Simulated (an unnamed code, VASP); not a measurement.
# Cross-check of Si2Ni between VASP and the unnamed code

One calculation is typed for both programs; each brings its own data sets. How far apart do they land? The cell is taken from a series of runs on this material, whose earlier steps may have relaxed, scaled, displaced or heated it; both programs get it as it stands.

Calculated with the unnamed code; plane waves, with VASP 6.6.1 beside it; PBEsol.

## (1) The starting structure

It takes space group I4/mmm (No. 139, tetragonal). Conventional cell: a = 3.773 Å, b = 3.773 Å, c = 5.468 Å, α = 90.00°, β = 90.00°, γ = 90.00°. Si has 4 Ni at 2.33 Å nearest. Ni has 8 Si at 2.33 Å nearest. Farther neighbours are not listed.

## (2) VASP: zone-centre phonons, PBEsol

Second derivatives magnify differences that forces hide, and they need a tight electronic threshold.

Lines of VASP's logs that name or quote its potential files are left out.

Contents of INCAR:

```
SYSTEM = Si2Ni
PREC = Accurate
ENCUT = 600
EDIFF = 1E-08
NELM = 120
ISMEAR = 1
SIGMA = 0.2
LREAL = .FALSE.
ALGO = Normal
GGA = PS
NBANDS = 15
LASPH = .TRUE.
LORBIT = 11
LWAVE = .FALSE.
LCHARG = .FALSE.
ISIF = 2
IBRION = 8
GGA_COMPAT = .FALSE.
KPAR = 2
```

Contents of POSCAR:

```
Si2Ni
1.0
    0.0000000000      2.6678457607      2.7340582632
    2.6678457607      0.0000000000      2.7340582632
    2.6678457607      2.6678457607      0.0000000000
Si Ni
2 1
Direct
    0.2500000000      0.2500000000      0.2500000000
    0.7500000000      0.7500000000      0.7500000000
    0.0000000000      0.0000000000      0.0000000000
```

Contents of KPOINTS:

```
Automatic mesh
0
Gamma
16 16 16
0 0 0
```

The projector-augmented-wave data sets are Si and Ni (PBE family, release 64).

Started as:

```bash
$ mpirun -np 2 vasp_std
```

Numbers of over 12 decimals in the logs are rounded to 6 here.

What it wrote:

```text
[banner, memory and clock lines left out]
running    2 mpi-ranks, on    1 nodes
 distrk:  each k-point on    1 cores,    2 groups
 distr:  one band on    1 cores,    1 groups

 POSCAR found type information on POSCAR SiNi
 POSCAR found :  2 types and       3 ions
|                                                                             |
|               ----> ADVICE to this user running VASP <----                  |
|                                                                             |
|     You enforced a specific xc type in the INCAR file but a different       |
|     [... a line on the potential file left out ...]
|     I HOPE YOU KNOW WHAT YOU ARE DOING!                                     |
|                                                                             |

 LDA part: xc-table for (Slater+PW92), standard interpolation
 POSCAR, INCAR and KPOINTS ok, starting setup
 FFT: planning ... GRIDC
 FFT: planning ... GRID_SOFT
 FFT: planning ... GRID
 WAVECAR not read
 entering main loop
       N       E                     dE             d eps       ncg     rms          rms(c)
DAV:   1     0.709855467310E+02    0.70986E+02   -0.86281E+03 10526   0.138E+03
DAV:   2    -0.171511732416E+02   -0.88137E+02   -0.81198E+02 11079   0.241E+02
DAV:   3    -0.211994247304E+02   -0.40483E+01   -0.39595E+01 13756   0.560E+01
DAV:   4    -0.212686916312E+02   -0.69267E-01   -0.69165E-01 12425   0.680E+00
DAV:   5    -0.212704425759E+02   -0.17509E-02   -0.17507E-02 14064   0.117E+00    0.173E+01
DAV:   6    -0.261779514205E+02   -0.49075E+01   -0.47885E+01 11310   0.167E+02    0.256E+01
DAV:   7    -0.191252968878E+02    0.70527E+01   -0.14331E+01 13168   0.103E+02    0.402E+00
DAV:   8    -0.190308404373E+02    0.94456E-01   -0.20018E+00 15339   0.227E+01    0.272E+00
DAV:   9    -0.189804397450E+02    0.50401E-01   -0.28444E-01 12912   0.100E+01    0.688E-01
DAV:  10    -0.189777373315E+02    0.27024E-02   -0.10736E-02 14723   0.215E+00    0.300E-01
DAV:  11    -0.189775755711E+02    0.16176E-03   -0.10709E-03 16207   0.335E-01    0.592E-02
DAV:  12    -0.189775943435E+02   -0.18772E-04   -0.38668E-05 13042   0.720E-02    0.250E-02
DAV:  13    -0.189775887402E+02    0.56033E-05   -0.17045E-05 13835   0.106E-01    0.555E-03
DAV:  14    -0.189775886939E+02    0.46331E-07   -0.14789E-06 12164   0.107E-02    0.304E-03
DAV:  15    -0.189775887008E+02   -0.69494E-08   -0.22870E-07 14657   0.111E-02    0.399E-04
DAV:  16    -0.189775887461E+02   -0.45302E-07   -0.32395E-08 10735   0.125E-03    0.228E-04
DAV:  17    -0.189775887479E+02   -0.18151E-08   -0.26111E-10  7020   0.203E-04
   1 F= -.18977589E+02 E0= -.18977551E+02  d E =-.112701E-03
 Linear response reoptimize wavefunctions to high precision
DAV:   1    -0.189775887494E+02   -0.14784E-08   -0.10190E-10  7384   0.174E-04
DAV:   2    -0.189775887494E+02    0.45475E-11   -0.59356E-11  6271   0.826E-05
 Linear response DOF=           4
 Linear response progress:
  Degree of freedom:   1/  4
       N       E                     dE             d eps       ncg     rms          rms(c)
RMM:   1    -0.201641213797E-01   -0.20164E-01    0.31600E-02 83222   0.121E+00
RMM:   2    -0.176657285219E-01    0.24984E-02   -0.13065E-03 48884   0.531E-01    0.944E-02
RMM:   3    -0.178158415078E-01   -0.15011E-03   -0.43201E-04 55518   0.149E-01    0.513E-02
RMM:   4    -0.179684472855E-01   -0.15261E-03   -0.60288E-05 52709   0.572E-02    0.824E-03
RMM:   5    -0.179575303035E-01    0.10917E-04   -0.39781E-06 57509   0.151E-02    0.476E-03
RMM:   6    -0.179456766378E-01    0.11854E-04   -0.56451E-07 58242   0.530E-03    0.869E-04
RMM:   7    -0.179480362628E-01   -0.23596E-05   -0.13258E-07 53299   0.240E-03    0.747E-04
RMM:   8    -0.179498553133E-01   -0.18191E-05    0.35654E-08 53608   0.123E-03    0.356E-04
RMM:   9    -0.179486816876E-01    0.11736E-05    0.28927E-09 58064   0.421E-04    0.529E-05
RMM:  10    -0.179486240010E-01    0.57687E-07   -0.17148E-09 60211   0.113E-04    0.139E-05
RMM:  11    -0.179485763791E-01    0.47622E-07   -0.50967E-11 59975   0.361E-05    0.671E-06
RMM:  12    -0.179485791404E-01   -0.27613E-08    0.16366E-10 60527   0.142E-05    0.197E-06
 first order change of Fermi-energy  -0.21996E-04
 force on displaced ion       1 direction 1 :  -8.642  -0.000  -0.000
 Linear response progress:
  Degree of freedom:   2/  4
       N       E                     dE             d eps       ncg     rms          rms(c)
RMM:   1    -0.201788729047E-01   -0.20179E-01    0.27446E-02 46048   0.122E+00
RMM:   2    -0.175660724923E-01    0.26128E-02   -0.11949E-03 27925   0.530E-01    0.905E-02
RMM:   3    -0.177256615062E-01   -0.15959E-03   -0.43058E-04 31291   0.149E-01    0.499E-02
RMM:   4    -0.178734820921E-01   -0.14782E-03   -0.58547E-05 29456   0.575E-02    0.786E-03
RMM:   5    -0.178625115044E-01    0.10971E-04   -0.38520E-06 32360   0.155E-02    0.480E-03
RMM:   6    -0.178486716658E-01    0.13840E-04   -0.10059E-06 29566   0.849E-03    0.298E-03
RMM:   7    -0.178487871305E-01   -0.11546E-06    0.28355E-08 27685   0.564E-03    0.525E-04
RMM:   8    -0.178520216762E-01   -0.32345E-05   -0.20991E-08 32695   0.141E-03    0.373E-04
RMM:   9    -0.178513604288E-01    0.66125E-06   -0.98069E-09 32900   0.468E-04    0.825E-05
RMM:  10    -0.178511205581E-01    0.23987E-06    0.53081E-09 33939   0.187E-04    0.340E-05
RMM:  11    -0.178510928262E-01    0.27732E-07   -0.71364E-10 31727   0.703E-05    0.766E-06
RMM:  12    -0.178511016057E-01   -0.87795E-08    0.28624E-10 34196   0.219E-05    0.315E-06
 first order change of Fermi-energy  -0.98801E-04
 force on displaced ion       1 direction 3 :  -0.000  -0.000  -7.804
 Linear response progress:
  Degree of freedom:   3/  4
       N       E                     dE             d eps       ncg     rms          rms(c)
RMM:   1    -0.191867141378E+00   -0.19187E+00   -0.11010E-01 29192   0.254E+00
RMM:   2    -0.187999556835E+00    0.38676E-02   -0.24114E-03 26451   0.616E-01    0.205E-01
RMM:   3    -0.187820830231E+00    0.17873E-03   -0.32852E-04 29403   0.138E-01    0.121E-01
RMM:   4    -0.188438671454E+00   -0.61784E-03   -0.37960E-04 31010   0.137E-01    0.758E-03
RMM:   5    -0.188395071395E+00    0.43600E-04   -0.64621E-06 32068   0.252E-02    0.437E-03
RMM:   6    -0.188379680010E+00    0.15391E-04   -0.58695E-07 32317   0.594E-03    0.129E-03
RMM:   7    -0.188373837027E+00    0.58430E-05   -0.65068E-08 29224   0.264E-03    0.722E-04
RMM:   8    -0.188368588524E+00    0.52485E-05   -0.81108E-09 31366   0.116E-03    0.224E-04
RMM:   9    -0.188366516560E+00    0.20720E-05   -0.16198E-09 32969   0.312E-04    0.312E-05
RMM:  10    -0.188366184038E+00    0.33252E-06   -0.50220E-10 33762   0.819E-05    0.140E-05
RMM:  11    -0.188366176393E+00    0.76450E-08   -0.12704E-09 33956   0.293E-05    0.390E-06
 first order change of Fermi-energy   0.34770E-04
 force on displaced ion       3 direction 1 : -10.367   0.000   0.000
 Linear response progress:
  Degree of freedom:   4/  4
       N       E                     dE             d eps       ncg     rms          rms(c)
RMM:   1    -0.192377251947E+00   -0.19238E+00   -0.11174E-01 16430   0.255E+00
RMM:   2    -0.188164738446E+00    0.42125E-02   -0.24668E-03 14852   0.622E-01    0.206E-01
RMM:   3    -0.187978953006E+00    0.18579E-03   -0.33787E-04 16562   0.139E-01    0.121E-01
RMM:   4    -0.188577235256E+00   -0.59828E-03   -0.38210E-04 17441   0.137E-01    0.778E-03
RMM:   5    -0.188536702274E+00    0.40533E-04   -0.67902E-06 17900   0.258E-02    0.504E-03
RMM:   6    -0.188530925223E+00    0.57771E-05   -0.66955E-07 15959   0.941E-03    0.379E-03
RMM:   7    -0.188518663962E+00    0.12261E-04   -0.30687E-07 17689   0.565E-03    0.663E-04
RMM:   8    -0.188512929833E+00    0.57341E-05   -0.17799E-08 18570   0.115E-03    0.267E-04
RMM:   9    -0.188510343431E+00    0.25864E-05   -0.12970E-09 17710   0.316E-04    0.430E-05
RMM:  10    -0.188510018250E+00    0.32518E-06   -0.11943E-10 18442   0.104E-04    0.172E-05
RMM:  11    -0.188509967085E+00    0.51165E-07    0.86331E-10 18885   0.404E-05    0.527E-06
RMM:  12    -0.188509899346E+00    0.67739E-07    0.39739E-11 19015   0.143E-05    0.156E-06
RMM:  13    -0.188509913153E+00   -0.13808E-07   -0.65435E-10 18661   0.687E-06    0.434E-07
RMM:  14    -0.188509917046E+00   -0.38925E-08   -0.63119E-11 13938   0.424E-06    0.110E-07
 first order change of Fermi-energy  -0.43338E-03
 force on displaced ion       3 direction 3 :   0.000   0.000 -10.618
 Linear response finished
```

From OUTCAR (step 2):

```text
ion  position               nearest neighbor table
   1  0.250  0.250  0.250-   3 2.33   3 2.33   3 2.33   3 2.33   2 2.67   2 2.67   2 2.67   2 2.67
                             2 2.73   2 2.73
   2  0.750  0.750  0.750-   3 2.33   3 2.33   3 2.33   3 2.33   1 2.67   1 2.67   1 2.67   1 2.67
                             1 2.73   1 2.73
   3  0.000  0.000  0.000-   2 2.33   1 2.33   2 2.33   1 2.33   2 2.33   2 2.33   1 2.33   1 2.33

  LATTYP: Found a body centered tetragonal cell.
 ALAT       =     3.7729036571
 C/A-ratio  =     1.4493125251

 Subroutine GETGRP returns: Found 16 space group operations
 (whereof 16 operations were pure point group operations)

The static configuration has the point symmetry D_4h.

 Found    349 irreducible k-points:

   k-points           NKPTS =    349   k-points in BZ     NKDIM =    349   number of bands    NBANDS=     15

   dimension x,y,z NGX =    32 NGY =   32 NGZ =   30
   dimension x,y,z NGXF=    64 NGYF=   64 NGZF=   60

   ENCUT  =  600.0 eV  44.10 Ry    6.64 a.u.   7.63  7.63  7.54*2*pi/ulx,y,z

   NELECT =      18.0000    total number of electrons

 k-points in reciprocal lattice and weights: Automatic mesh
   0.00000000  0.00000000  0.00000000       0.000
   0.06250000  0.00000000  0.00000000       0.002
   0.12500000  0.00000000  0.00000000       0.002
   0.18750000  0.00000000  0.00000000       0.002
   0.25000000  0.00000000  0.00000000       0.002
   0.31250000  0.00000000  0.00000000       0.002
   0.37500000  0.00000000  0.00000000       0.002
   0.43750000  0.00000000  0.00000000       0.002
   0.50000000  0.00000000  0.00000000       0.001
[...]
-0.31250000  0.18750000  0.50000000       0.001
  -0.25000000  0.25000000  0.50000000       0.000

 average (electrostatic) potential at core
       1 -79.4324       2 -79.4324       3 -81.9755

  Total        0.3633692      0.3633692      0.0403237      0.0000000     -0.0000000      0.0000000
  in kB       14.9588958     14.9588958      1.6600150      0.0000000     -0.0000000      0.0000000
  external PRESSURE =      10.5259355 kB  Pullay stress =       0.0000000 kB

  energy-cutoff  :      600.00
  volume of cell :       38.92
      direct lattice vectors                 reciprocal lattice vectors
     0.000000000  2.667845761  2.734058263    -0.187417132  0.187417132  0.182878327
     2.667845761  0.000000000  2.734058263     0.187417132 -0.187417132  0.182878327
     2.667845761  2.667845761  0.000000000     0.187417132  0.187417132 -0.182878327

 POSITION                                       TOTAL-FORCE (eV/Angst)
 -----------------------------------------------------------------------------------
      1.33392      1.33392      1.36703        -0.000000     -0.000000     -0.000000
      4.00177      4.00177      4.10109         0.000000      0.000000      0.000000
      0.00000      0.00000      0.00000         0.000000      0.000000      0.000000
 -----------------------------------------------------------------------------------
    total drift:                                0.000000     -0.000000      0.000000

 Eigenvectors and eigenvalues of the dynamical matrix
 ----------------------------------------------------

   1 f  =   10.259000 THz    64.459196 2PiTHz  342.203395 cm-1    42.427794 meV
             X         Y         Z           dx          dy          dz
      1.333923  1.333923  1.367029    -0.573048   -0.414266    0.000000
      4.001769  4.001769  4.101087     0.573048    0.414266   -0.000000
      0.000000  0.000000  0.000000    -0.000000    0.000000    0.000000

   2 f  =   10.259000 THz    64.459196 2PiTHz  342.203395 cm-1    42.427794 meV
             X         Y         Z           dx          dy          dz
      1.333923  1.333923  1.367029     0.414266   -0.573048   -0.000000
      4.001769  4.001769  4.101087    -0.414266    0.573048    0.000000
      0.000000  0.000000  0.000000     0.000000    0.000000    0.000000

   3 f  =    9.509830 THz    59.752026 2PiTHz  317.213796 cm-1    39.329480 meV
             X         Y         Z           dx          dy          dz
      1.333923  1.333923  1.367029     0.000000    0.000000   -0.505519
      4.001769  4.001769  4.101087     0.000000    0.000000   -0.505519
      0.000000  0.000000  0.000000     0.000000   -0.000000    0.699214

   4 f  =    9.465858 THz    59.475739 2PiTHz  315.747031 cm-1    39.147625 meV
             X         Y         Z           dx          dy          dz
      1.333923  1.333923  1.367029    -0.000000   -0.000000   -0.707107
      4.001769  4.001769  4.101087    -0.000000   -0.000000    0.707107
      0.000000  0.000000  0.000000     0.000000    0.000000    0.000000

   5 f  =    9.398425 THz    59.052046 2PiTHz  313.497714 cm-1    38.868745 meV
             X         Y         Z           dx          dy          dz
      1.333923  1.333923  1.367029    -0.503636    0.044446    0.000000
      4.001769  4.001769  4.101087    -0.503636    0.044446   -0.000000
      0.000000  0.000000  0.000000     0.696400   -0.061457   -0.000000

   6 f  =    9.398425 THz    59.052046 2PiTHz  313.497714 cm-1    38.868745 meV
             X         Y         Z           dx          dy          dz
      1.333923  1.333923  1.367029    -0.044446   -0.503636    0.000000
      4.001769  4.001769  4.101087    -0.044446   -0.503636   -0.000000
      0.000000  0.000000  0.000000     0.061457    0.696400    0.000000

   7 f/i=    0.001231 THz     0.007734 2PiTHz    0.041059 cm-1     0.005091 meV
             X         Y         Z           dx          dy          dz
      1.333923  1.333923  1.367029    -0.000000    0.000000    0.494419
      4.001769  4.001769  4.101087    -0.000000    0.000000    0.494419
      0.000000  0.000000  0.000000    -0.000000    0.000000    0.714912

   8 f/i=    0.002628 THz     0.016512 2PiTHz    0.087660 cm-1     0.010868 meV
             X         Y         Z           dx          dy          dz
      1.333923  1.333923  1.367029     0.466788   -0.162740    0.000000
      4.001769  4.001769  4.101087     0.466788   -0.162740    0.000000
      0.000000  0.000000  0.000000     0.675161   -0.235387    0.000000

   9 f/i=    0.002628 THz     0.016512 2PiTHz    0.087660 cm-1     0.010868 meV
             X         Y         Z           dx          dy          dz
      1.333923  1.333923  1.367029    -0.162740   -0.466788    0.000000
      4.001769  4.001769  4.101087    -0.162740   -0.466788    0.000000
      0.000000  0.000000  0.000000    -0.235387   -0.675161    0.000000

 ELASTIC MODULI CONTR FROM IONIC RELAXATION (kBar)
 Direction    XX          YY          ZZ          XY          YZ          ZX
 --------------------------------------------------------------------------------
 XX          -0.0000      0.0000      0.0000      0.0000      0.0000     -0.0000
 YY           0.0000     -0.0000      0.0000      0.0000     -0.0000      0.0000
 ZZ           0.0000      0.0000      0.0000      0.0000      0.0000      0.0000
 XY           0.0000      0.0000      0.0000   -415.8272      0.0000      0.0000
 YZ           0.0000     -0.0000      0.0000      0.0000   -391.4906      0.0000
 ZX          -0.0000      0.0000      0.0000      0.0000      0.0000   -381.3143
 --------------------------------------------------------------------------------
```

This run has no spin polarisation, so a moment on Ni, if there is one, isn't seen.

[end of part 1 of 2]

[Lines on the potential files, build, host, timing and source positions are cut from VASP's logs without a mark.]

[Logs are printed without paths, hosts, clocks, repeated set-up lines and the standing remarks that a program may print on its own settings, such as how far it seeks lower states.]

[Hosts, paths, dates, database ids (printed as entryN), source tags and the programs' standing remarks are cut or masked in the printed files.]

[VASP runs that did not converge can be left out without a line of their own.]
